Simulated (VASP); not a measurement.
# Cr3B4: convergence with the k-mesh and smearing, part 2 of 5

A convergence test on Cr3B4: the k-mesh and smearing. The series runs use PBEsol. The start is a cell from a database of measured crystal structures.

VASP 6.6.1; PBEsol, spin-polarised from a ferromagnetic start; plane waves and PAW (Cr_pv, B).

So far. Step 2 (K-mesh: 2 2 2): The series starts at -8.7892 eV an atom and -12.37 GPa, after 18 cycles in 4.2 s. Step 3 (K-mesh: 3 3 3): Against the run before the energy moves by -86.69 meV an atom and the pressure by -0.53 GPa, after 19 cycles in 4.8 s.

### Step 4. K-mesh: 4 4 4

Contents of INCAR:

```
SYSTEM = Cr3B4
PREC = Accurate
ENCUT = 420
EDIFF = 1E-06
NELM = 100
ISMEAR = -1
SIGMA = 0.05
LREAL = .FALSE.
ALGO = Normal
GGA = PS
NBANDS = 40
ISPIN = 2
MAGMOM = 3 3 3 0 0 0 0
LASPH = .TRUE.
LMAXMIX = 4
LORBIT = 11
LWAVE = .FALSE.
LCHARG = .FALSE.
KPAR = 8
ISIF = 2
```

Contents of POSCAR:

```
Cr3B4
1.0
   -2.9520000000      0.0000000000      0.0000000000
    0.0000000000      2.9860000000      0.0000000000
    1.4760000000     -1.4930000000     -6.5100000000
Cr B
3 4
Direct
    0.8139000000      0.8139000000      0.6278000000
    0.1861000000      0.1861000000      0.3722000000
    0.5000000000      0.0000000000      0.0000000000
    0.6393000000      0.6393000000      0.2786000000
    0.3607000000      0.3607000000      0.7214000000
    0.0649000000      0.5649000000      0.1298000000
    0.9351000000      0.4351000000      0.8702000000
```

Contents of KPOINTS:

```
Automatic mesh
0
Gamma
4 4 4
0 0 0
```

PAW data sets: Cr_pv and B (PBE family, release 64).

Command:

```sh
$ mpirun -np 8 vasp_std
```

Output:

```text
[banner, memory and clock lines left out]
running    8 mpi-ranks, on    1 nodes
[...]
[... a notice as in an earlier step ...]

 [... a notice as in an earlier step ...]

 LDA part: xc-table for (Slater+PW92), standard interpolation
 POSCAR, INCAR and KPOINTS ok, starting setup
[...]
entering main loop
       N       E                     dE             d eps       ncg     rms          rms(c)
DAV:   1     0.472109162580E+03    0.47211E+03   -0.22117E+04  2904   0.118E+03
DAV:   2    -0.466157956276E+02   -0.51872E+03   -0.48968E+03  2952   0.395E+02
DAV:   3    -0.742790531888E+02   -0.27663E+02   -0.26907E+02  3368   0.101E+02
DAV:   4    -0.747650293019E+02   -0.48598E+00   -0.48416E+00  3328   0.127E+01
[...]
DAV:  20    -0.622689750331E+02   -0.52879E-05   -0.16773E-05  3392   0.227E-02    0.663E-03
DAV:  21    -0.622689763382E+02   -0.13051E-05   -0.36603E-06  2472   0.118E-02    0.392E-03
DAV:  22    -0.622689768692E+02   -0.53102E-06   -0.32427E-06  2568   0.113E-02
   1 F= -.62268977E+02 E0= -.62247837E+02  d E =-.422791E-01  mag=     0.2363
```

Wall time 9.8 s (8 MPI ranks of Intel Xeon 6975P-C (Granite Rapids), shared host); peak memory 1.6 GiB.

From OUTCAR (step 4):

```text
  Total       -4.2617570     -7.1468744     -4.6219886      0.0000000      0.0000000      0.0000000
  in kB     -118.9904524   -199.5444186   -129.0483058      0.0000000      0.0000000      0.0000000
  external PRESSURE =    -149.1943923 kB  Pullay stress =       0.0000000 kB

 POSITION                                       TOTAL-FORCE (eV/Angst)
 -----------------------------------------------------------------------------------
     -1.47600      1.49300     -4.08698         0.000000      0.000000     -0.079414
     -0.00000      0.00000     -2.42302        -0.000000      0.000000      0.079414
     -1.47600      0.00000      0.00000         0.000000      0.000000      0.000000
     -1.47600      1.49300     -1.81369         0.000000     -0.000000     -0.146497
      0.00000      0.00000     -4.69631        -0.000000      0.000000      0.146497
      0.00000      1.49300     -0.84500        -0.000000      0.000000     -0.593083
     -1.47600      0.00000     -5.66500         0.000000     -0.000000      0.593083
 -----------------------------------------------------------------------------------
    total drift:                                0.000000      0.000000     -0.000000

  FREE ENERGIE OF THE ION-ELECTRON SYSTEM (eV)
  ---------------------------------------------------
  free  energy   TOTEN  =       -62.2689768692 eV

  energy  without entropy=      -62.2266978017  energy(sigma->0) =      -62.24783734

 magnetization (x)
# of ion       s       p       d       tot
------------------------------------------
    1        0.000   0.001   0.123   0.124
    2        0.000   0.001   0.123   0.124
    3       -0.000  -0.000  -0.009  -0.010
    4       -0.001  -0.002   0.000  -0.003
    5       -0.001  -0.002   0.000  -0.003
    6       -0.000  -0.000   0.000  -0.000
    7       -0.000  -0.000   0.000  -0.000
--------------------------------------------------
tot         -0.002  -0.004   0.237   0.231

[... 1 part as in an earlier step ...]

[... 2 further parts left out ...]
[key lines of the parts left out:]
E-fermi :  10.4785
```

Against the run before the energy moves by -16.63 meV an atom and the pressure by -2.03 GPa, after 22 cycles in 9.8 s.

### Step 5. K-mesh: 5 5 5

INCAR is that of step 4.

POSCAR is that of step 4.

Contents of KPOINTS:

```
Automatic mesh
0
Gamma
5 5 5
0 0 0
```

Command:

```sh
$ mpirun -np 8 vasp_std
```

Output:

```text
[... set-up lines as in an earlier step ...]
 entering main loop
       N       E                     dE             d eps       ncg     rms          rms(c)
DAV:   1     0.473904788706E+03    0.47390E+03   -0.22056E+04  4392   0.118E+03
DAV:   2    -0.459543769365E+02   -0.51986E+03   -0.49018E+03  4408   0.394E+02
DAV:   3    -0.741880811941E+02   -0.28234E+02   -0.27460E+02  5008   0.102E+02
DAV:   4    -0.746883705325E+02   -0.50029E+00   -0.49816E+00  4920   0.129E+01
[...]
DAV:  18    -0.623193777161E+02   -0.62693E-05   -0.11078E-05  5232   0.231E-02    0.957E-03
DAV:  19    -0.623193800471E+02   -0.23309E-05   -0.36469E-06  4616   0.139E-02    0.550E-03
DAV:  20    -0.623193808665E+02   -0.81947E-06   -0.10824E-06  2848   0.683E-03
   1 F= -.62319381E+02 E0= -.62297034E+02  d E =-.446929E-01  mag=     0.4213
```

Run time: 11 s. Hardware: 8 MPI ranks; peak memory 1.7 GiB.

Parts of OUTCAR (step 5):

```text
  Total       -4.9383261     -7.2554770     -3.9710465      0.0000000      0.0000000      0.0000000
  in kB     -137.8806108   -202.5766609   -110.8736659      0.0000000      0.0000000      0.0000000
  external PRESSURE =    -150.4436459 kB  Pullay stress =       0.0000000 kB

 POSITION                                       TOTAL-FORCE (eV/Angst)
 -----------------------------------------------------------------------------------
     -1.47600      1.49300     -4.08698         0.000000      0.000000     -0.278995
     -0.00000      0.00000     -2.42302         0.000000      0.000000      0.278995
     -1.47600      0.00000      0.00000         0.000000      0.000000     -0.000000
     -1.47600      1.49300     -1.81369         0.000000     -0.000000     -0.180216
      0.00000      0.00000     -4.69631         0.000000      0.000000      0.180216
      0.00000      1.49300     -0.84500         0.000000     -0.000000     -0.757207
     -1.47600      0.00000     -5.66500         0.000000      0.000000      0.757207
 -----------------------------------------------------------------------------------
    total drift:                                0.000000      0.000000     -0.000000

  FREE ENERGIE OF THE ION-ELECTRON SYSTEM (eV)
  ---------------------------------------------------
  free  energy   TOTEN  =       -62.3193808665 eV

  energy  without entropy=      -62.2746880114  energy(sigma->0) =      -62.29703444

 magnetization (x)
# of ion       s       p       d       tot
------------------------------------------
    1        0.001   0.001   0.166   0.167
    2        0.001   0.001   0.166   0.167
    3        0.000   0.000   0.091   0.091
    4       -0.002  -0.003   0.000  -0.005
    5       -0.002  -0.003   0.000  -0.005
    6       -0.001  -0.002   0.000  -0.002
    7       -0.001  -0.002   0.000  -0.002
--------------------------------------------------
tot         -0.003  -0.007   0.422   0.412

[... 1 part as in an earlier step ...]

[... 2 further parts left out ...]
[key lines of the parts left out:]
E-fermi :  10.5400
```

Against the run before the energy moves by -7.03 meV an atom and the pressure by -0.12 GPa, after 20 cycles in 11 s.

### Step 6. K-mesh: 7 7 7

INCAR is that of step 5.

POSCAR is that of step 5.

Contents of KPOINTS:

```
Automatic mesh
0
Gamma
7 7 7
0 0 0
```

Command:

```sh
$ mpirun -np 8 vasp_std
```

Output:

```text
[... set-up lines as in an earlier step ...]
 entering main loop
       N       E                     dE             d eps       ncg     rms          rms(c)
DAV:   1     0.473201289888E+03    0.47320E+03   -0.22014E+04 10336   0.118E+03
DAV:   2    -0.461446343474E+02   -0.51935E+03   -0.49064E+03 10400   0.395E+02
DAV:   3    -0.742009316070E+02   -0.28056E+02   -0.27266E+02 11808   0.102E+02
DAV:   4    -0.747071893111E+02   -0.50626E+00   -0.50425E+00 12008   0.130E+01
[...]
DAV:  18    -0.623249123259E+02   -0.71801E-05   -0.73762E-06 12040   0.186E-02    0.847E-03
DAV:  19    -0.623249139982E+02   -0.16724E-05   -0.18880E-06  8456   0.912E-03    0.416E-03
DAV:  20    -0.623249144969E+02   -0.49864E-06   -0.65997E-07  6336   0.598E-03
   1 F= -.62324914E+02 E0= -.62305332E+02  d E =-.391647E-01  mag=     0.0000
```

It took 17 s on 8 MPI ranks; peak memory 2.2 GiB.

From OUTCAR (step 6):

```text
  Total       -4.7768985     -7.4593389     -4.0589526      0.0000000      0.0000000      0.0000000
  in kB     -133.3734710   -208.2685892   -113.3280514      0.0000000      0.0000000      0.0000000
  external PRESSURE =    -151.6567039 kB  Pullay stress =       0.0000000 kB

 POSITION                                       TOTAL-FORCE (eV/Angst)
 -----------------------------------------------------------------------------------
     -1.47600      1.49300     -4.08698        -0.000000      0.000000     -0.229835
     -0.00000      0.00000     -2.42302         0.000000      0.000000      0.229835
     -1.47600      0.00000      0.00000         0.000000      0.000000      0.000000
     -1.47600      1.49300     -1.81369         0.000000      0.000000     -0.173063
      0.00000      0.00000     -4.69631        -0.000000      0.000000      0.173063
      0.00000      1.49300     -0.84500        -0.000000     -0.000000     -0.703241
     -1.47600      0.00000     -5.66500         0.000000      0.000000      0.703241
 -----------------------------------------------------------------------------------
    total drift:                                0.000000      0.000000     -0.000000

  FREE ENERGIE OF THE ION-ELECTRON SYSTEM (eV)
  ---------------------------------------------------
  free  energy   TOTEN  =       -62.3249144969 eV

  energy  without entropy=      -62.2857497976  energy(sigma->0) =      -62.30533215

 magnetization (x)
# of ion       s       p       d       tot
------------------------------------------
    1       -0.000  -0.000   0.000   0.000
    2       -0.000  -0.000   0.000   0.000
    3        0.000   0.000   0.001   0.001
    4       -0.000  -0.000   0.000  -0.000
    5       -0.000  -0.000   0.000  -0.000
    6       -0.000  -0.000   0.000  -0.000
    7       -0.000  -0.000   0.000  -0.000
--------------------------------------------------
tot         -0.000  -0.000   0.001   0.001

[... 1 part as in an earlier step ...]

[... 2 further parts left out ...]
[key lines of the parts left out:]
E-fermi :  10.5372
```

Against the run before the energy moves by -1.19 meV an atom and the pressure by -0.12 GPa, after 20 cycles in 17 s.

### Step 7. K-mesh: 9 9 9

INCAR is that of step 6.

POSCAR is that of step 6.

Contents of KPOINTS:

```
Automatic mesh
0
Gamma
9 9 9
0 0 0
```

Command:

```sh
$ mpirun -np 8 vasp_std
```

Output:

```text
[... set-up lines as in an earlier step ...]
 entering main loop
       N       E                     dE             d eps       ncg     rms          rms(c)
DAV:   1     0.473925494033E+03    0.47393E+03   -0.22053E+04 20272   0.118E+03
DAV:   2    -0.461340561899E+02   -0.52006E+03   -0.49120E+03 20304   0.395E+02
DAV:   3    -0.741975179356E+02   -0.28063E+02   -0.27269E+02 23136   0.102E+02
DAV:   4    -0.747033586501E+02   -0.50584E+00   -0.50374E+00 23456   0.129E+01
[...]
DAV:  19    -0.623173137352E+02   -0.91044E-05   -0.15508E-05 23896   0.239E-02    0.867E-03
DAV:  20    -0.623173162498E+02   -0.25146E-05   -0.31529E-06 19472   0.116E-02    0.467E-03
DAV:  21    -0.623173168369E+02   -0.58710E-06   -0.11978E-06 12976   0.720E-03
   1 F= -.62317317E+02 E0= -.62295807E+02  d E =-.430202E-01  mag=    -0.0008
```

Elapsed: 33 s, on 8 MPI ranks; peak memory 3.1 GiB; 4.3 min of CPU time.

OUTCAR, selected parts (step 7):

```text
  Total       -4.9201905     -7.2933685     -4.0234429     -0.0000000      0.0000000      0.0000000
  in kB     -137.3742565   -203.6346098   -112.3366018     -0.0000000      0.0000000      0.0000000
  external PRESSURE =    -151.1151560 kB  Pullay stress =       0.0000000 kB

 POSITION                                       TOTAL-FORCE (eV/Angst)
 -----------------------------------------------------------------------------------
     -1.47600      1.49300     -4.08698        -0.000000      0.000000     -0.268365
     -0.00000      0.00000     -2.42302         0.000000     -0.000000      0.268365
     -1.47600      0.00000      0.00000         0.000000      0.000000      0.000000
     -1.47600      1.49300     -1.81369         0.000000     -0.000000     -0.178271
      0.00000      0.00000     -4.69631         0.000000      0.000000      0.178271
      0.00000      1.49300     -0.84500         0.000000      0.000000     -0.731911
     -1.47600      0.00000     -5.66500        -0.000000      0.000000      0.731911
 -----------------------------------------------------------------------------------
    total drift:                                0.000000      0.000000     -0.000000

  FREE ENERGIE OF THE ION-ELECTRON SYSTEM (eV)
  ---------------------------------------------------
  free  energy   TOTEN  =       -62.3173168369 eV

  energy  without entropy=      -62.2742966209  energy(sigma->0) =      -62.29580673

 magnetization (x)
# of ion       s       p       d       tot
------------------------------------------
    1       -0.000  -0.000   0.000   0.000
    2       -0.000  -0.000   0.000   0.000
    3        0.000   0.000   0.001   0.001
    4       -0.000  -0.000   0.000  -0.000
    5       -0.000  -0.000   0.000  -0.000
    6       -0.000  -0.000   0.000  -0.000
    7       -0.000  -0.000   0.000  -0.000
--------------------------------------------------
tot         -0.000  -0.000   0.002   0.002

[... 1 part as in an earlier step ...]

[... 2 further parts left out ...]
[key lines of the parts left out:]
E-fermi :  10.5499
```

Against the run before the energy moves by +1.36 meV an atom and the pressure by +0.05 GPa, after 21 cycles in 33 s.

### Step 8. K-mesh: 11 11 11

INCAR is that of step 7.

POSCAR is that of step 7.

Contents of KPOINTS:

```
Automatic mesh
0
Gamma
11 11 11
0 0 0
```

Command:

```sh
$ mpirun -np 8 vasp_std
```

Output:

```text
[... set-up lines as in an earlier step ...]
 entering main loop
       N       E                     dE             d eps       ncg     rms          rms(c)
DAV:   1     0.476568829912E+03    0.47657E+03   -0.22068E+04 34808   0.118E+03
DAV:   2    -0.459609839511E+02   -0.52253E+03   -0.49347E+03 35192   0.396E+02
DAV:   3    -0.742016828175E+02   -0.28241E+02   -0.27442E+02 40176   0.102E+02
DAV:   4    -0.747020905830E+02   -0.50041E+00   -0.49839E+00 40200   0.129E+01
[...]
DAV:  18    -0.623174046832E+02   -0.99764E-05   -0.15449E-05 42728   0.265E-02    0.100E-02
DAV:  19    -0.623174063170E+02   -0.16338E-05   -0.40979E-06 34736   0.127E-02    0.340E-03
DAV:  20    -0.623174066931E+02   -0.37611E-06   -0.77748E-07 19776   0.550E-03
   1 F= -.62317407E+02 E0= -.62296663E+02  d E =-.414868E-01  mag=    -0.0006
```

Wall time 50 s (8 MPI ranks); peak memory 4.4 GiB; 6.6 min of CPU time.

OUTCAR, selected parts (step 8):

```text
  Total       -4.9315310     -7.3376977     -3.9906448     -0.0000000      0.0000000      0.0000000
  in kB     -137.6908897   -204.8723037   -111.4208619     -0.0000000      0.0000000      0.0000000
  external PRESSURE =    -151.3280184 kB  Pullay stress =       0.0000000 kB

 POSITION                                       TOTAL-FORCE (eV/Angst)
 -----------------------------------------------------------------------------------
     -1.47600      1.49300     -4.08698         0.000000     -0.000000     -0.262395
     -0.00000      0.00000     -2.42302        -0.000000      0.000000      0.262395
     -1.47600      0.00000      0.00000         0.000000      0.000000      0.000000
     -1.47600      1.49300     -1.81369        -0.000000     -0.000000     -0.169190
      0.00000      0.00000     -4.69631         0.000000      0.000000      0.169190
      0.00000      1.49300     -0.84500        -0.000000      0.000000     -0.739603
     -1.47600      0.00000     -5.66500         0.000000     -0.000000      0.739603
 -----------------------------------------------------------------------------------
    total drift:                                0.000000      0.000000     -0.000000

  FREE ENERGIE OF THE ION-ELECTRON SYSTEM (eV)
  ---------------------------------------------------
  free  energy   TOTEN  =       -62.3174066931 eV

  energy  without entropy=      -62.2759199250  energy(sigma->0) =      -62.29666331

 magnetization (x)
# of ion       s       p       d       tot
------------------------------------------
    1        0.000   0.000   0.000   0.000
    2        0.000   0.000   0.000   0.000
    3       -0.000  -0.000  -0.001  -0.001
    4        0.000  -0.000   0.000  -0.000
    5        0.000  -0.000   0.000  -0.000
    6        0.000   0.000   0.000   0.000
    7        0.000   0.000   0.000   0.000
--------------------------------------------------
tot          0.000  -0.000  -0.000  -0.000

[... 1 part as in an earlier step ...]

[... 2 further parts left out ...]
[key lines of the parts left out:]
E-fermi :  10.5514
```

Against the run before the energy moves by -0.12 meV an atom and the pressure by -0.02 GPa, after 20 cycles in 50 s.

### Step 9. K-mesh: 14 14 14

INCAR is that of step 8.

POSCAR is that of step 8.

Contents of KPOINTS:

```
Automatic mesh
0
Gamma
14 14 14
0 0 0
```

Command:

```sh
$ mpirun -np 8 vasp_std
```

Output:

```text
[... set-up lines as in an earlier step ...]
 entering main loop
       N       E                     dE             d eps       ncg     rms          rms(c)
DAV:   1     0.475920195453E+03    0.47592E+03   -0.22054E+04 69328   0.118E+03
DAV:   2    -0.459442662782E+02   -0.52186E+03   -0.49300E+03 69536   0.396E+02
DAV:   3    -0.741988902835E+02   -0.28255E+02   -0.27454E+02 79584   0.102E+02
DAV:   4    -0.747018442931E+02   -0.50295E+00   -0.50111E+00 79368   0.129E+01
[...]
DAV:  18    -0.623159475220E+02   -0.20314E-04   -0.34890E-05 86440   0.382E-02    0.124E-02
DAV:  19    -0.623159514366E+02   -0.39146E-05   -0.78502E-06 73768   0.164E-02    0.538E-03
DAV:  20    -0.623159522494E+02   -0.81279E-06   -0.10234E-06 43024   0.665E-03
   1 F= -.62315952E+02 E0= -.62294493E+02  d E =-.429184E-01  mag=     0.0011
```

It took 1.9 min on 8 MPI ranks; peak memory 7.4 GiB; 12 min of CPU time.

OUTCAR, selected parts (step 9):

```text
  Total       -4.9075662     -7.3221669     -4.0185780      0.0000000      0.0000000      0.0000000
  in kB     -137.0217794   -204.4386772   -112.2007695      0.0000000      0.0000000      0.0000000
  external PRESSURE =    -151.2204087 kB  Pullay stress =       0.0000000 kB

 POSITION                                       TOTAL-FORCE (eV/Angst)
 -----------------------------------------------------------------------------------
     -1.47600      1.49300     -4.08698         0.000000     -0.000000     -0.260581
     -0.00000      0.00000     -2.42302        -0.000000     -0.000000      0.260581
     -1.47600      0.00000      0.00000         0.000000      0.000000      0.000000
     -1.47600      1.49300     -1.81369         0.000000     -0.000000     -0.174853
      0.00000      0.00000     -4.69631         0.000000      0.000000      0.174853
      0.00000      1.49300     -0.84500         0.000000      0.000000     -0.734280
     -1.47600      0.00000     -5.66500         0.000000     -0.000000      0.734280
 -----------------------------------------------------------------------------------
    total drift:                                0.000000      0.000000     -0.000000

  FREE ENERGIE OF THE ION-ELECTRON SYSTEM (eV)
  ---------------------------------------------------
  free  energy   TOTEN  =       -62.3159522494 eV

  energy  without entropy=      -62.2730338911  energy(sigma->0) =      -62.29449307

 magnetization (x)
# of ion       s       p       d       tot
------------------------------------------
    1        0.000   0.000   0.001   0.001
    2        0.000   0.000   0.001   0.001
    3        0.000   0.000   0.001   0.001
    4       -0.000  -0.000   0.000  -0.000
    5       -0.000  -0.000   0.000  -0.000
    6       -0.000  -0.000   0.000  -0.000
    7       -0.000  -0.000   0.000  -0.000
--------------------------------------------------
tot         -0.000  -0.000   0.002   0.002

[... 1 part as in an earlier step ...]

[... 2 further parts left out ...]
[key lines of the parts left out:]
E-fermi :  10.5486
```

Against the run before the energy moves by +0.31 meV an atom and the pressure by +0.01 GPa, after 20 cycles in 1.9 min.

### Step 10. The k-mesh series as a table

This step: convergence of PBEsol results with the mesh; plane waves and PAW (VASP 6.6.1).

Derived from the runs above.

Differences are taken from the run with 14 14 14. Results of the series, by row:

```tsv
setting	status	energy less the reference (meV/atom)	pressure (GPa)	largest force difference (meV/Å)	moment (μB)	SCF cycles	wall time (s)
2 2 2	converged	110	-12.37	367.4	1.00e-4	18	4.2
3 3 3	converged	23.29	-12.89	417.5	1.46	19	4.8
4 4 4	converged	6.665	-14.92	181.2	0.2363	22	9.8
5 5 5	converged	-0.3631	-15.04	22.93	0.4213	20	10.6
7 7 7	converged	-1.548	-15.17	31.04	0	20	17.4
9 9 9	converged	-0.1877	-15.11	7.784	-8.00e-4	21	33
11 11 11	converged	-0.31	-15.13	5.663	-6.00e-4	20	50
14 14 14	converged	0	-15.12	0	0.0011	20	111
```

(Part 2 of 5 ends here.)

[Lines on the potential files, build, host, timing and source positions are cut from VASP's logs without a mark.]

[Logs are printed without paths, hosts, clocks, repeated set-up lines and the standing remarks that a program may print on its own settings, such as how far it seeks lower states.]

[Hosts, paths, dates, database ids (printed as entryN), source tags and the programs' standing remarks are cut or masked in the printed files.]

[A measured line is paired with the nearest computed mode of its activity, which favours agreement.]

[In band tables of VASP the shares of atoms and orbitals are scaled to a sum of 1 inside the atoms' spheres.]
